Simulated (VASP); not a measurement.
# Ca3GeN (P4/mmm) in VASP: a series of runs, part 2 of 2

VASP 6.6.1.

## Step 3: Single point, PBEsol (strain -0.040 along x and y, -0.080 along z)

File INCAR:

```
  PREC = Accurate
  ENCUT = 520
  EDIFF = 1E-6
  ISMEAR = 0
  SIGMA = 0.15
  LREAL = F
  LASPH = T
  NELM = 80
  ALGO = Normal
  ISIF = 2
  LWAVE = F
  LCHARG = F
  GGA = PS
  NBANDS = 32
```

File KPOINTS:

```
regular mesh
0
Gamma
  10 10 10
```

File POSCAR:

```
Ca3GeN
1.0
    4.5670080000      0.0000000000      0.0000000000
    0.0000000000      4.5670080000      0.0000000000
    0.0000000000      0.0000000000      4.3767160000
Ca Ge N
3 1 1
Direct
    0.0000000000      0.5000000000      0.5000000000
    0.5000000000      0.0000000000      0.5000000000
    0.5000000000      0.5000000000      0.0000000000
    0.0000000000      0.0000000000      0.0000000000
    0.5000000000      0.5000000000      0.5000000000
```

Potentials or basis: VASP PAW PBE potentials, release 64 (Ca_sv, Ge_d, N).

Started as:

```console
cat potpaw_PBE.64/Ca_sv/POTCAR potpaw_PBE.64/Ge_d/POTCAR potpaw_PBE.64/N/POTCAR > POTCAR
mpirun -np 1 vasp_std > vasp.out
```

OUTCAR:

```text
PREC = Accurate
   ENCUT = 520
   EDIFF = 1E-6
   ISMEAR = 0
   LREAL = F
   LASPH = T
   NELM = 80
   ISIF = 2
   GGA = PS

 ion  position               nearest neighbor table
   1  0.000  0.500  0.500-   5 2.28   5 2.28   3 3.16   3 3.16   3 3.16   3 3.16
   2  0.500  0.000  0.500-   5 2.28   5 2.28   3 3.16   3 3.16   3 3.16   3 3.16
   3  0.500  0.500  0.000-   5 2.19   5 2.19   1 3.16   1 3.16   2 3.16   2 3.16   2 3.16   2 3.16
                             1 3.16   1 3.16
   4  0.000  0.000  0.000-
   5  0.500  0.500  0.500-   3 2.19   3 2.19   1 2.28   2 2.28   2 2.28   1 2.28

  LATTYP: Found a simple tetragonal cell.
 ALAT       =     4.5670080000
 C/A-ratio  =     0.9583333333

  Lattice vectors:

 A1 = (   4.5670080000,   0.0000000000,   0.0000000000)
 A2 = (   0.0000000000,   4.5670080000,   0.0000000000)
 A3 = (   0.0000000000,   0.0000000000,   4.3767160000)

Analysis of symmetry for initial positions (statically):
=====================================================================
 Subroutine PRICEL returns:
 Original cell was already a primitive cell.

 Routine SETGRP: Setting up the symmetry group for a
 simple tetragonal supercell.

 Subroutine GETGRP returns: Found 16 space group operations
 (whereof 16 operations were pure point group operations)
 out of a pool of 16 trial point group operations.

The static configuration has the point symmetry D_4h.

Analysis of symmetry for dynamics (positions and initial velocities):
=====================================================================
 Subroutine PRICEL returns:
 Original cell was already a primitive cell.

 Routine SETGRP: Setting up the symmetry group for a
 simple tetragonal supercell.

 Subroutine GETGRP returns: Found 16 space group operations
 (whereof 16 operations were pure point group operations)
 out of a pool of 16 trial point group operations.

The dynamic configuration has the point symmetry D_4h.

 Subroutine INISYM returns: Found 16 space group operations
 (whereof 16 operations are pure point group operations),
 and found     1 'primitive' translations

----------------------------------------------------------------------------------------

                                     Primitive cell

  volume of cell :      91.2876

  direct lattice vectors                    reciprocal lattice vectors
     4.567008000  0.000000000  0.000000000     0.218961736  0.000000000  0.000000000
     0.000000000  4.567008000  0.000000000     0.000000000  0.218961736  0.000000000
     0.000000000  0.000000000  4.376716000     0.000000000  0.000000000  0.228481811

  length of vectors
     4.567008000  4.567008000  4.376716000     0.218961736  0.218961736  0.228481811

  position of ions in fractional coordinates (direct lattice)
     0.000000000  0.500000000  0.500000000
     0.500000000  0.000000000  0.500000000
     0.500000000  0.500000000  0.000000000
     0.000000000  0.000000000  0.000000000
     0.500000000  0.500000000  0.500000000

  ion indices of the primitive-cell ions
   primitive index   ion index
                 1           1
                 2           2
                 3           3
                 4           4
                 5           5

[... 29 lines left out ...]
  0.100000  0.000000  0.000000      4.000000
  0.200000  0.000000  0.000000      4.000000
  0.300000  0.000000  0.000000      4.000000
  0.400000  0.000000  0.000000      4.000000
  0.500000  0.000000  0.000000      2.000000
[... 16 lines left out ...]
  0.100000  0.000000  0.100000      8.000000
  0.200000  0.000000  0.100000      8.000000
 [... further k-points ...]
   k-points           NKPTS =    126   k-points in BZ     NKDIM =    126   number of bands    NBANDS=     32
   number of dos      NEDOS =    301   number of ions     NIONS =      5
   total plane-waves  NPLWV =  46656
   dimension x,y,z NGX =    36 NGY =   36 NGZ =   36
   dimension x,y,z NGXF=    72 NGYF=   72 NGZF=   72
   ions per type =               3   1   1
   NGX,Y,Z   is equivalent  to a cutoff of  13.10, 13.10, 13.67 a.u.
   NGXF,Y,Z  is equivalent  to a cutoff of  26.21, 26.21, 27.35 a.u.
 SYSTEM =  unknown system
   PREC   = accura    normal or accurate (medium, high low for compatibility)
   ISTART =      0    job   : 0-new  1-cont  2-samecut
   ICHARG =      2    charge: 1-file 2-atom 10-const
   ISPIN  =      1    spin polarized calculation?
   LNONCOLLINEAR =      F non collinear calculations
   LSORBIT =      F    spin-orbit coupling
   LASPH  =      T    aspherical Exc in radial PAW
   ENCUT  =  520.0 eV  38.22 Ry    6.18 a.u.   8.49  8.49  8.14*2*pi/ulx,y,z
   NELM   =     80;   NELMIN=  2; NELMDL= -5     # of ELM steps
   EDIFF  = 0.1E-05   stopping-criterion for ELM
   LREAL  =      F    real-space projection
   EDIFFG = 0.1E-04   stopping-criterion for IOM
   NSW    =      0    number of steps for IOM
   IBRION =     -1    ionic relax: 0-MD 1-quasi-New 2-CG
   NFREE  =      0    steps in history (QN), initial steepest desc. (CG)
   ISIF   =      2    stress and relaxation
   ISYM   =      2    0-nonsym 1-usesym 2-fastsym
   POTIM  = 0.5000    time-step for ionic-motion
   TEBEG  =    0.0;   TEEND  =   0.0 temperature during run
   PSTRESS=    0.0 pullay stress
   NELECT =      49.0000    total number of electrons
   NUPDOWN=      -1.0000    fix difference up-down
   EMIN   =  10.00;   EMAX   =-10.00  energy-range for DOS
   EFERMI =   0.00;   METHOD = LEGACY
   ISMEAR =     0;   SIGMA  =   0.15  broadening in eV -4-tet -1-fermi 0-gaus
   EFERMI_NEDOS =   21; number of points for ismear=-14 and -15
   IALGO  =     38    algorithm
   IMIX   =      4    mixing-type and parameters
     AMIX     =   0.40;   BMIX     =  1.00
     AMIX_MAG =   1.60;   BMIX_MAG =  1.00
  volume/ion in A,a.u.               =      18.26       123.21
  Fermi-wavevector in a.u.,A,eV,Ry     =   1.330463  2.514211 24.084115  1.770132
  Thomas-Fermi vector in A             =   2.459548
   LORBIT       =      0    0 simple, 1 ext, 2 COOP (PROOUT), +10 PAW based schemes
   GGA     = PS    functional components
   LHFCALC =     F    Hartree Fock is set to
   AEXX    =    0.0000 exact exchange contribution
   IVDW    =     0    specifies the selected vdW correction
   LEPSILON=     F    determine dielectric tensor
   LRPA    =     F    only Hartree local field effects (RPA)
 non-spin polarized calculation
 Gauss-broadening in eV      SIGMA  =   0.15
  energy-cutoff  :      520.00
  volume of cell :       91.29
 maximum number of plane-waves:      2496
 NGX is ok and might be reduce to    36
   NGX = 17   NGY = 17   NGZ = 17

 number of electron      48.9999998 magnetization

 Free energy of the ion-electron system (eV)
  ---------------------------------------------------
  ext. energy  EPLUGINS =         0.00000000
  ---------------------------------------------------
  free energy    TOTEN  =       -23.24192059 eV

  energy without entropy =      -23.20623053  energy(sigma->0) =      -23.22407556

 E-fermi :   4.0297     XC(G=0): -10.5413

 val. band max:        4.0264076810   @ k =   0.0000   0.0000   0.4000
 cond. band min:       4.0372325346   @ k =   0.2000   0.0000   0.2000
 fundamental gap:      0.0108248535
 Fermi energy:         4.0296506968

 k-point     1 :       0.0000    0.0000    0.0000
  band No.  band energies     occupation
      1     -34.9571      2.00000
      2     -34.8069      2.00000
      3     -34.5800      2.00000
      4     -18.8691      2.00000
      5     -18.8653      2.00000
      6     -18.8653      2.00000
[... 829 lines left out ...]
     31       9.0810      0.00000
     32       9.2944      0.00000

 [... further k-points ...]

------------------------ aborting loop because EDIFF is reached ----------------------------------------

  FORCE on cell =-STRESS in cart. coord.  units (eV):
  Direction    XX          YY          ZZ          XY          YZ          ZX
  --------------------------------------------------------------------------------------
  -------------------------------------------------------------------------------------
  Total        7.0591257      7.0591257     10.4505260      0.0000000      0.0000000      0.0000000
  in kB      123.8938034    123.8938034    183.4158321      0.0000000      0.0000000      0.0000000
  external PRESSURE =     143.7344797 kB  Pullay stress =       0.0000000 kB

 VOLUME and BASIS-vectors are now :
 -----------------------------------------------------------------------------
  energy-cutoff  :      520.00
  volume of cell :       91.29
      direct lattice vectors                 reciprocal lattice vectors
     4.567008000  0.000000000  0.000000000     0.218961736  0.000000000  0.000000000
     0.000000000  4.567008000  0.000000000     0.000000000  0.218961736  0.000000000
     0.000000000  0.000000000  4.376716000     0.000000000  0.000000000  0.228481811

 POSITION                                       TOTAL-FORCE (eV/Angst)
 -----------------------------------------------------------------------------------
      0.00000      2.28350      2.18836         0.000000      0.000000      0.000000
      2.28350      0.00000      2.18836         0.000000      0.000000      0.000000
      2.28350      2.28350      0.00000         0.000000      0.000000      0.000000
      0.00000      0.00000      0.00000         0.000000      0.000000      0.000000
      2.28350      2.28350      2.18836         0.000000      0.000000      0.000000
 -----------------------------------------------------------------------------------
    total drift:                                0.000000      0.000000      0.000000

  FREE ENERGIE OF THE ION-ELECTRON SYSTEM (eV)
  ---------------------------------------------------
  free  energy   TOTEN  =       -23.2419205902 eV

  energy  without entropy=      -23.2062305270  energy(sigma->0) =      -23.22407556
```

stdout:

```text
POSCAR found type information on POSCAR CaGeN
 POSCAR found :  3 types and       5 ions
 scaLAPACK will be used
 -----------------------------------------------------------------------------
|                                                                             |
|                                                                             |
|     You enforced a specific xc type in the INCAR file but a different       |
|     I HOPE YOU KNOW WHAT YOU ARE DOING!                                     |
|                                                                             |
 -----------------------------------------------------------------------------

 LDA part: xc-table for (Slater+PW92), standard interpolation
 POSCAR, INCAR and KPOINTS ok, starting setup
 FFT: planning ... GRIDC
 FFT: planning ... GRID_SOFT
 FFT: planning ... GRID
 WAVECAR not read
 entering main loop
```

It took 4.4 min on 1 thread of Intel Xeon Platinum 8124M at 3.00GHz (Skylake/Cascade Lake), shared host; peak memory 0.46 GiB.

What came out:

| Item | Value |
| --- | --- |
| Free energy | -23.2419 eV |
| Pressure | 14.4 GPa |
| Band gap on the k mesh | zero (an odd number of electrons rules out a gap without spin polarisation) |

Levels at points of the mesh, in eV from the Fermi level:
| k point | band 22 | band 23 | band 24 | band 25 | band 26 | band 27 | band 28 | band 29 |
| --- | --- | --- | --- | --- | --- | --- | --- | --- |
| (0.00, 0.00, 0.00) | -0.06 | 1.11 | 1.16 | 1.33 | 1.33 | 1.57 | 2.03 | 2.20 |
| (0.50, 0.00, 0.00) | -0.61 | -0.21 | -0.04 | 0.21 | 2.40 | 2.79 | 4.04 | 4.26 |
| (0.50, 0.50, 0.00) | -0.89 | -0.89 | -0.56 | -0.11 | 3.68 | 4.06 | 4.06 | 4.09 |
| (0.00, 0.00, 0.50) | -0.72 | -0.72 | -0.08 | -0.08 | 2.56 | 2.76 | 4.00 | 4.45 |
| (0.50, 0.00, 0.50) | -1.05 | -0.97 | -0.89 | -0.31 | 3.79 | 3.80 | 3.86 | 4.01 |
| (0.50, 0.50, 0.50) | -2.64 | -0.63 | -0.47 | -0.47 | 2.88 | 3.26 | 3.26 | 4.35 |

Caveat: the cell differs from its parent crystal (strain -0.040 along x and y, -0.080 along z); the stress differs along the axes, from 12 to 18 GPa; the PAW data sets were made with another functional, which shifts forces and pressure a little.
